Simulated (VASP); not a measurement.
# Mg3SbAs: accuracy against cost in the SCF solver and plane-wave cutoff, part 3 of 4

Aim: find what the SCF solver and plane-wave cutoff change for Mg3SbAs, and what they cost. The atoms are off their equilibrium sites, so that forces can be compared too. The series runs use PBE, on a cell relaxed with PBE. The cell is invented: it takes the structure of a Materials Project entry for Mg3BiSb (space group 156 there), with some of its atoms replaced by other elements, volume scaled by an estimate. It may not be a known or stable phase.

VASP 6.6.1; PBE; plane waves and PAW (Sb, As, Mg); invented cell.

Still holding for the runs below: Spin-orbit coupling is off here; with elements this heavy it splits and shifts levels by tenths of an eV or more.

So far. Step 8 (SCF solver: AMIX = 0.1, BMIX = 0.01): Against the first of the series the energy stays within 0.01 meV an atom and the pressure within 0.01 GPa, after 17 cycles in 24 s. Step 9 (SCF solver: AMIX = 0.8): Against the first of the series the energy stays within 0.01 meV an atom and the pressure within 0.01 GPa, after 13 cycles in 18 s.

### 10. SCF solver: IMIX = 1, AMIX = 0.2

INCAR

```
SYSTEM = Mg3SbAs
PREC = Accurate
ENCUT = 400
EDIFF = 1E-06
NELM = 100
ISMEAR = -1
SIGMA = 0.05
LREAL = .FALSE.
ALGO = Normal
GGA = PE
NBANDS = 14
LORBIT = 11
LWAVE = .FALSE.
LCHARG = .FALSE.
KPAR = 2
ISIF = 2
IMIX = 1
AMIX = 0.2
```

POSCAR

```
Mg3SbAs
1.0
    4.4632346544      0.0000000000      0.0000000000
   -2.2316173272      3.8652748768      0.0000000000
    0.0000000000      0.0000000000      6.9919218561
Sb As Mg
1 1 3
Direct
    0.3354760000      0.6723880000      0.2200730000
   -0.0041690000     -0.0029660000      0.7575540000
    0.6652740000      0.3297350000      0.9972420000
    0.0000900000     -0.0051650000      0.3730790000
    0.3483210000      0.6939510000      0.6556730000
```

KPOINTS

```
Automatic mesh
0
Gamma
5 5 3
0 0 0
```

PAW data sets: Sb, As and Mg (PBE family, release 64).

Command:

```console
> mpirun -np 2 vasp_std
```

What it wrote:

```text
[... set-up lines as in an earlier step ...]
 entering main loop
       N       E                     dE             d eps       ncg     rms          rms(c)
[... 5 cycles as in an earlier step ...]
DAV:   6    -0.159844242706E+02    0.44020E+00   -0.24332E-01  1286   0.220E+00    0.350E+00
DAV:   7    -0.157794529074E+02    0.20497E+00   -0.14991E-01  1400   0.173E+00    0.284E+00
DAV:   8    -0.156834591471E+02    0.95994E-01   -0.52265E-02  1352   0.103E+00    0.232E+00
DAV:   9    -0.156370351597E+02    0.46424E-01   -0.25099E-02  1358   0.719E-01    0.190E+00
[...]
DAV:  33    -0.155910049397E+02   -0.15592E-05   -0.29158E-07   604   0.362E-03    0.108E-02
DAV:  34    -0.155910061084E+02   -0.11687E-05   -0.20950E-07   628   0.305E-03    0.886E-03
DAV:  35    -0.155910069801E+02   -0.87175E-06   -0.15228E-07   532   0.258E-03
   1 F= -.15591007E+02 E0= -.15590688E+02  d E =-.637736E-03
```

Wall time 39 s (2 MPI ranks of Intel Xeon 6975P-C (Granite Rapids), shared host); peak memory 0.4 GiB.

Parts of OUTCAR (step 10):

```text
  Total        0.7982051     -0.3939469      0.3078496      0.0166785      0.3502023      0.0288517
  in kB       10.6022596     -5.2326484      4.0890511      0.2215340      4.6516053      0.3832266
  external PRESSURE =       3.1528874 kB  Pullay stress =       0.0000000 kB

 POSITION                                       TOTAL-FORCE (eV/Angst)
 -----------------------------------------------------------------------------------
     -0.00320      2.59896      1.53873         0.065793     -0.161808     -0.091725
      2.21963      3.85381      5.29676         0.092654      0.337227      0.161568
      2.23343      1.27452      6.97264         0.000447      0.082426     -0.119157
     -2.21969      3.84531      2.60854        -0.076820      0.204530      0.105986
      0.00601      2.68231      4.58441        -0.082074     -0.462374     -0.056672
 -----------------------------------------------------------------------------------
    total drift:                               -0.000002      0.000027     -0.000219

  FREE ENERGIE OF THE ION-ELECTRON SYSTEM (eV)
  ---------------------------------------------------
  free  energy   TOTEN  =       -15.5910069801 eV

  energy  without entropy=      -15.5903692443  energy(sigma->0) =      -15.59068811

[... 2 parts as in an earlier step ...]

[... 1 further part left out ...]
[key lines of the parts left out:]
E-fermi :   4.0753
```

Against the first of the series the energy stays within 0.01 meV an atom and the pressure within 0.01 GPa, after 35 cycles in 39 s.

### 11. The SCF solver series as a table

This step: convergence of PBE results with the solver; plane waves and PAW; invented cell (VASP 6.6.1).

No new run; the numbers come from the runs before.

Differences are taken from the run with ALGO = Normal. Results of the series, by row:

```csv
setting,status,energy less the reference (meV/atom),pressure (GPa),largest force difference (meV/Å),gap (eV),SCF cycles,wall time (s)
ALGO = Normal,converged,0,0.3164,0,0.389,14,18.2
ALGO = Fast,converged,-1.78e-4,0.3271,0.22,0.3893,14,17.8
ALGO = VeryFast,converged,-2.40e-5,0.3159,0.106,0.3889,20,24
ALGO = All,converged,-8.00e-6,0.3163,0.251,0.389,14,17.2
ALGO = Damped,converged,-4.82e-4,0.3165,0.071,0.3891,22,24
"AMIX = 0.1, BMIX = 0.01",converged,-2.10e-4,0.3182,0.178,0.3889,17,24
AMIX = 0.8,converged,-3.60e-5,0.3132,0.098,0.3888,13,17.8
"IMIX = 1, AMIX = 0.2",converged,3.48e-4,0.3153,0.288,0.3892,35,39
```

### 12. Plane-wave cutoff: ENCUT = 130

This step: PBE; plane waves and PAW (Sb, As, Mg); invented cell (VASP 6.6.1).

The basis grows with ENCUT, and energy and stress both move with it.

INCAR, as its differences from that of step 10:

```diff
@@ -2,3 +2,3 @@
 PREC = Accurate
-ENCUT = 400
+ENCUT = 130
 EDIFF = 1E-06
@@ -16,3 +16 @@
 ISIF = 2
-IMIX = 1
-AMIX = 0.2
```

POSCAR is that of step 10.

KPOINTS is that of step 10.

Command:

```console
> mpirun -np 2 vasp_std
```

What it wrote:

```text
[... set-up lines as in an earlier step ...]
 entering main loop
       N       E                     dE             d eps       ncg     rms          rms(c)
DAV:   1     0.923678341821E+01    0.92368E+01   -0.22745E+03  1064   0.287E+02
DAV:   2    -0.152641341641E+02   -0.24501E+02   -0.22902E+02  1384   0.728E+01
DAV:   3    -0.163507799066E+02   -0.10866E+01   -0.10830E+01  1388   0.156E+01
DAV:   4    -0.163570923697E+02   -0.63125E-02   -0.63121E-02  1226   0.143E+00
DAV:   5    -0.163571377885E+02   -0.45419E-04   -0.45416E-04  1406   0.113E-01    0.589E+00
DAV:   6    -0.156575847828E+02    0.69955E+00   -0.91994E-01  1268   0.416E+00    0.385E+00
DAV:   7    -0.155378639438E+02    0.11972E+00   -0.52761E-01  1388   0.314E+00    0.148E+00
DAV:   8    -0.155338673642E+02    0.39966E-02   -0.30389E-02  1340   0.962E-01    0.112E-01
DAV:   9    -0.155338506385E+02    0.16726E-04   -0.41391E-03  1298   0.395E-01    0.884E-02
DAV:  10    -0.155339061601E+02   -0.55522E-04   -0.70189E-04  1418   0.126E-01    0.274E-02
DAV:  11    -0.155339199662E+02   -0.13806E-04   -0.53447E-05  1256   0.419E-02    0.264E-02
DAV:  12    -0.155339276576E+02   -0.76914E-05   -0.30547E-05  1220   0.277E-02    0.221E-02
DAV:  13    -0.155339271437E+02    0.51390E-06   -0.49049E-06  1406   0.115E-02
   1 F= -.15533927E+02 E0= -.15533563E+02  d E =-.728188E-03
```

The job ended after 3.4 s (2 MPI ranks; peak memory 0.23 GiB).

OUTCAR, selected parts (step 12):

```text
   ENCUT  =  130.0 eV   9.55 Ry    3.09 a.u.   4.15  4.15  6.50*2*pi/ulx,y,z

   NELECT =      16.0000    total number of electrons

 E-fermi :   4.0876

 k-point     1 :       0.0000    0.0000    0.0000
  band No.  band energies     occupation
    ...
      4       2.5308      2.00000
      5       2.7680      2.00000
      6       3.5969      1.99989
      7       3.6256      1.99981
      8       3.9461      1.88846
      9       4.3256      0.01697
     10       5.7486      0.00000
     11       7.2909      0.00000
     12       7.3174      0.00000
     13       8.3614      0.00000
    ...

  Total        0.3826811     -0.8585906     -0.1622751      0.0186073      0.3593724      0.0289886
  in kB        5.0830101    -11.4043364     -2.1554396      0.2471542      4.7734093      0.3850444
  external PRESSURE =      -2.8255886 kB  Pullay stress =       0.0000000 kB

 POSITION                                       TOTAL-FORCE (eV/Angst)
 -----------------------------------------------------------------------------------
     -0.00320      2.59896      1.53873         0.066249     -0.163474     -0.115954
      2.21963      3.85381      5.29676         0.095879      0.350182      0.184039
      2.23343      1.27452      6.97264         0.000792      0.082868     -0.119697
     -2.21969      3.84531      2.60854        -0.077497      0.205823      0.113497
      0.00601      2.68231      4.58441        -0.085423     -0.475399     -0.061886
 -----------------------------------------------------------------------------------
    total drift:                                0.000397      0.000077      0.000455

  FREE ENERGIE OF THE ION-ELECTRON SYSTEM (eV)
  ---------------------------------------------------
  free  energy   TOTEN  =       -15.5339271437 eV

  energy  without entropy=      -15.5331989558  energy(sigma->0) =      -15.53356305

[... 5 parts as in an earlier step ...]

[... 11 further parts left out ...]
```

This step gave:

```yaml
scf_cycles: 13
free_energy_toten: -15.53 eV
energy_at_zero_smearing: -15.53 eV
fermi_energy: 4.088 eV
pressure: -0.2826 GPa
gap_on_the_k_mesh: 0.3744 eV
least_direct_gap_on_the_k_mesh: 0.3795 eV
```

The series starts at -3.1067 eV an atom and -0.28 GPa, after 13 cycles in 3.4 s.

### 13. Plane-wave cutoff: ENCUT = 160

INCAR, as its differences from that of step 12:

```diff
@@ -2,3 +2,3 @@
 PREC = Accurate
-ENCUT = 130
+ENCUT = 160
 EDIFF = 1E-06
```

POSCAR is that of step 12.

KPOINTS is that of step 12.

Command:

```console
> mpirun -np 2 vasp_std
```

What it wrote:

```text
[... set-up lines as in an earlier step ...]
 entering main loop
       N       E                     dE             d eps       ncg     rms          rms(c)
DAV:   1     0.142816839708E+02    0.14282E+02   -0.26626E+03  1072   0.341E+02
DAV:   2    -0.149743713132E+02   -0.29256E+02   -0.27115E+02  1442   0.800E+01
DAV:   3    -0.163711151253E+02   -0.13967E+01   -0.13922E+01  1376   0.182E+01
DAV:   4    -0.163805542178E+02   -0.94391E-02   -0.94383E-02  1256   0.184E+00
[...]
DAV:  12    -0.155537230598E+02   -0.75645E-05   -0.29879E-05  1208   0.266E-02    0.199E-02
DAV:  13    -0.155537200044E+02    0.30553E-05   -0.90115E-06  1430   0.171E-02    0.244E-03
DAV:  14    -0.155537203834E+02   -0.37898E-06   -0.40278E-06  1148   0.961E-03
   1 F= -.15553720E+02 E0= -.15553378E+02  d E =-.684923E-03
```

Run time: 3.8 s. Hardware: 2 MPI ranks; peak memory 0.25 GiB.

OUTCAR, selected parts (step 13):

```text
  Total        0.6121977     -0.5982763      0.1015942      0.0177064      0.3549350      0.0291612
  in kB        8.1315930     -7.9466792      1.3494382      0.2351876      4.7144681      0.3873372
  external PRESSURE =       0.5114507 kB  Pullay stress =       0.0000000 kB

 POSITION                                       TOTAL-FORCE (eV/Angst)
 -----------------------------------------------------------------------------------
     -0.00320      2.59896      1.53873         0.065996     -0.163170     -0.095330
      2.21963      3.85381      5.29676         0.093281      0.337199      0.163604
      2.23343      1.27452      6.97264         0.000108      0.082880     -0.115956
     -2.21969      3.84531      2.60854        -0.076956      0.204958      0.105318
      0.00601      2.68231      4.58441        -0.082429     -0.461867     -0.057636
 -----------------------------------------------------------------------------------
    total drift:                                0.000387      0.000075     -0.000164

  FREE ENERGIE OF THE ION-ELECTRON SYSTEM (eV)
  ---------------------------------------------------
  free  energy   TOTEN  =       -15.5537203834 eV

  energy  without entropy=      -15.5530354609  energy(sigma->0) =      -15.55337792

[... 1 part as in an earlier step ...]

[... 2 further parts left out ...]
[key lines of the parts left out:]
E-fermi :   4.0832
```

Against the run before the energy moves by -3.96 meV an atom and the pressure by +0.33 GPa, after 14 cycles in 3.8 s.

### 14. Plane-wave cutoff: ENCUT = 190

INCAR, as its differences from that of step 13:

```diff
@@ -2,3 +2,3 @@
 PREC = Accurate
-ENCUT = 160
+ENCUT = 190
 EDIFF = 1E-06
```

POSCAR is that of step 13.

KPOINTS is that of step 13.

Command:

```console
> mpirun -np 2 vasp_std
```

What it wrote:

```text
[... set-up lines as in an earlier step ...]
 entering main loop
       N       E                     dE             d eps       ncg     rms          rms(c)
DAV:   1     0.165802680029E+02    0.16580E+02   -0.29075E+03  1064   0.391E+02
DAV:   2    -0.148125230992E+02   -0.31393E+02   -0.29142E+02  1412   0.855E+01
DAV:   3    -0.163887313980E+02   -0.15762E+01   -0.15703E+01  1394   0.200E+01
DAV:   4    -0.164010460180E+02   -0.12315E-01   -0.12314E-01  1262   0.219E+00
[...]
DAV:  12    -0.155726255422E+02   -0.95541E-05   -0.37273E-05  1310   0.293E-02    0.163E-02
DAV:  13    -0.155726200892E+02    0.54531E-05   -0.14285E-05  1424   0.230E-02    0.220E-03
DAV:  14    -0.155726205078E+02   -0.41864E-06   -0.61619E-06  1148   0.117E-02
   1 F= -.15572621E+02 E0= -.15572295E+02  d E =-.650596E-03
```

It took 4.4 s on 2 MPI ranks; peak memory 0.26 GiB.

From OUTCAR (step 14):

```text
  Total        0.7105712     -0.4887518      0.2141041      0.0166818      0.3515771      0.0285837
  in kB        9.4382504     -6.4919074      2.8438641      0.2215777      4.6698668      0.3796666
  external PRESSURE =       1.9300690 kB  Pullay stress =       0.0000000 kB

 POSITION                                       TOTAL-FORCE (eV/Angst)
 -----------------------------------------------------------------------------------
     -0.00320      2.59896      1.53873         0.066057     -0.162618     -0.094486
      2.21963      3.85381      5.29676         0.093144      0.339817      0.171822
      2.23343      1.27452      6.97264         0.000388      0.082821     -0.121474
     -2.21969      3.84531      2.60854        -0.076982      0.205224      0.103271
      0.00601      2.68231      4.58441        -0.082608     -0.465244     -0.059134
 -----------------------------------------------------------------------------------
    total drift:                               -0.000079     -0.000138     -0.000431

  FREE ENERGIE OF THE ION-ELECTRON SYSTEM (eV)
  ---------------------------------------------------
  free  energy   TOTEN  =       -15.5726205078 eV

  energy  without entropy=      -15.5719699120  energy(sigma->0) =      -15.57229521

[... 1 part as in an earlier step ...]

[... 2 further parts left out ...]
[key lines of the parts left out:]
E-fermi :   4.0798
```

Against the run before the energy moves by -3.78 meV an atom and the pressure by +0.14 GPa, after 14 cycles in 4.4 s.

### 15. Plane-wave cutoff: ENCUT = 210

INCAR, as its differences from that of step 14:

```diff
@@ -2,3 +2,3 @@
 PREC = Accurate
-ENCUT = 190
+ENCUT = 210
 EDIFF = 1E-06
```

POSCAR is that of step 14.

KPOINTS is that of step 14.

Command:

```console
> mpirun -np 2 vasp_std
```

What it wrote:

```text
[... set-up lines as in an earlier step ...]
 entering main loop
       N       E                     dE             d eps       ncg     rms          rms(c)
DAV:   1     0.196482298987E+02    0.19648E+02   -0.31050E+03  1064   0.424E+02
DAV:   2    -0.146511581912E+02   -0.34299E+02   -0.31604E+02  1456   0.883E+01
DAV:   3    -0.163940283455E+02   -0.17429E+01   -0.17362E+01  1370   0.212E+01
DAV:   4    -0.164084654192E+02   -0.14437E-01   -0.14434E-01  1292   0.243E+00
[...]
DAV:  12    -0.155788070541E+02   -0.90781E-05   -0.43374E-05  1376   0.315E-02    0.145E-02
DAV:  13    -0.155788013764E+02    0.56777E-05   -0.15327E-05  1394   0.244E-02    0.254E-03
DAV:  14    -0.155788017821E+02   -0.40575E-06   -0.65320E-06  1178   0.121E-02
   1 F= -.15578802E+02 E0= -.15578481E+02  d E =-.641524E-03
```

Run time: 5.2 s. Hardware: 2 MPI ranks; peak memory 0.29 GiB; 8.3 s of CPU time.

OUTCAR, selected parts (step 15):

```text
  Total        0.7471137     -0.4514500      0.2502342      0.0167144      0.3513391      0.0286880
  in kB        9.9236315     -5.9964412      3.3237665      0.2220107      4.6667054      0.3810514
  external PRESSURE =       2.4169856 kB  Pullay stress =       0.0000000 kB

 POSITION                                       TOTAL-FORCE (eV/Angst)
 -----------------------------------------------------------------------------------
     -0.00320      2.59896      1.53873         0.065943     -0.162353     -0.094427
      2.21963      3.85381      5.29676         0.093123      0.339625      0.165737
      2.23343      1.27452      6.97264         0.000515      0.082673     -0.119782
     -2.21969      3.84531      2.60854        -0.076931      0.205117      0.104828
      0.00601      2.68231      4.58441        -0.082649     -0.465063     -0.056355
 -----------------------------------------------------------------------------------
    total drift:                               -0.000067     -0.000181     -0.000364

  FREE ENERGIE OF THE ION-ELECTRON SYSTEM (eV)
  ---------------------------------------------------
  free  energy   TOTEN  =       -15.5788017821 eV

  energy  without entropy=      -15.5781602578  energy(sigma->0) =      -15.57848102

[... 1 part as in an earlier step ...]

[... 2 further parts left out ...]
[key lines of the parts left out:]
E-fermi :   4.0782
```

Against the run before the energy moves by -1.24 meV an atom and the pressure by +0.05 GPa, after 14 cycles in 5.2 s.

### 16. Plane-wave cutoff: ENCUT = 240

INCAR, as its differences from that of step 15:

```diff
@@ -2,3 +2,3 @@
 PREC = Accurate
-ENCUT = 210
+ENCUT = 240
 EDIFF = 1E-06
```

POSCAR is that of step 15.

KPOINTS is that of step 15.

Command:

```console
> mpirun -np 2 vasp_std
```

What it wrote:

```text
[... set-up lines as in an earlier step ...]
 entering main loop
       N       E                     dE             d eps       ncg     rms          rms(c)
DAV:   1     0.227478378253E+02    0.22748E+02   -0.33728E+03  1064   0.472E+02
DAV:   2    -0.143570888615E+02   -0.37105E+02   -0.34070E+02  1426   0.944E+01
DAV:   3    -0.163967863632E+02   -0.20397E+01   -0.20304E+01  1382   0.232E+01
DAV:   4    -0.164155103641E+02   -0.18724E-01   -0.18722E-01  1256   0.280E+00
[...]
DAV:  12    -0.155843352401E+02   -0.73548E-05   -0.53306E-05  1400   0.352E-02    0.138E-02
DAV:  13    -0.155843299376E+02    0.53025E-05   -0.15778E-05  1358   0.255E-02    0.294E-03
DAV:  14    -0.155843302833E+02   -0.34566E-06   -0.64170E-06  1190   0.122E-02
   1 F= -.15584330E+02 E0= -.15584011E+02  d E =-.637984E-03
```

Elapsed: 4.8 s, on 2 MPI ranks; peak memory 0.3 GiB; 8.2 s of CPU time.

From OUTCAR (step 16):

```text
  Total        0.7791549     -0.4176631      0.2836191      0.0168288      0.3511723      0.0289076
  in kB       10.3492228     -5.5476625      3.7672060      0.2235301      4.6644906      0.3839685
  external PRESSURE =       2.8562554 kB  Pullay stress =       0.0000000 kB

 POSITION                                       TOTAL-FORCE (eV/Angst)
 -----------------------------------------------------------------------------------
     -0.00320      2.59896      1.53873         0.065867     -0.162003     -0.091277
      2.21963      3.85381      5.29676         0.092895      0.337668      0.160024
      2.23343      1.27452      6.97264         0.000427      0.082502     -0.119372
     -2.21969      3.84531      2.60854        -0.076876      0.204914      0.106354
      0.00601      2.68231      4.58441        -0.082314     -0.463081     -0.055729
 -----------------------------------------------------------------------------------
    total drift:                               -0.000069     -0.000183     -0.000379

  FREE ENERGIE OF THE ION-ELECTRON SYSTEM (eV)
  ---------------------------------------------------
  free  energy   TOTEN  =       -15.5843302833 eV

  energy  without entropy=      -15.5836922988  energy(sigma->0) =      -15.58401129

[... 1 part as in an earlier step ...]

[... 2 further parts left out ...]
[key lines of the parts left out:]
E-fermi :   4.0770
```

Against the run before the energy moves by -1.11 meV an atom and the pressure by +0.04 GPa, after 14 cycles in 4.8 s.

(Continued in part 4 of 4.)

[Lines on the potential files, build, host, timing and source positions are cut from VASP's logs without a mark.]

[Logs are printed without paths, hosts, clocks, repeated set-up lines and the standing remarks that a program may print on its own settings, such as how far it seeks lower states.]

[Hosts, paths, dates, database ids (printed as entryN), source tags and the programs' standing remarks are cut or masked in the printed files.]

[A measured line is paired with the nearest computed mode of its activity, which favours agreement.]

[In band tables of VASP the shares of atoms and orbitals are scaled to a sum of 1 inside the atoms' spheres.]
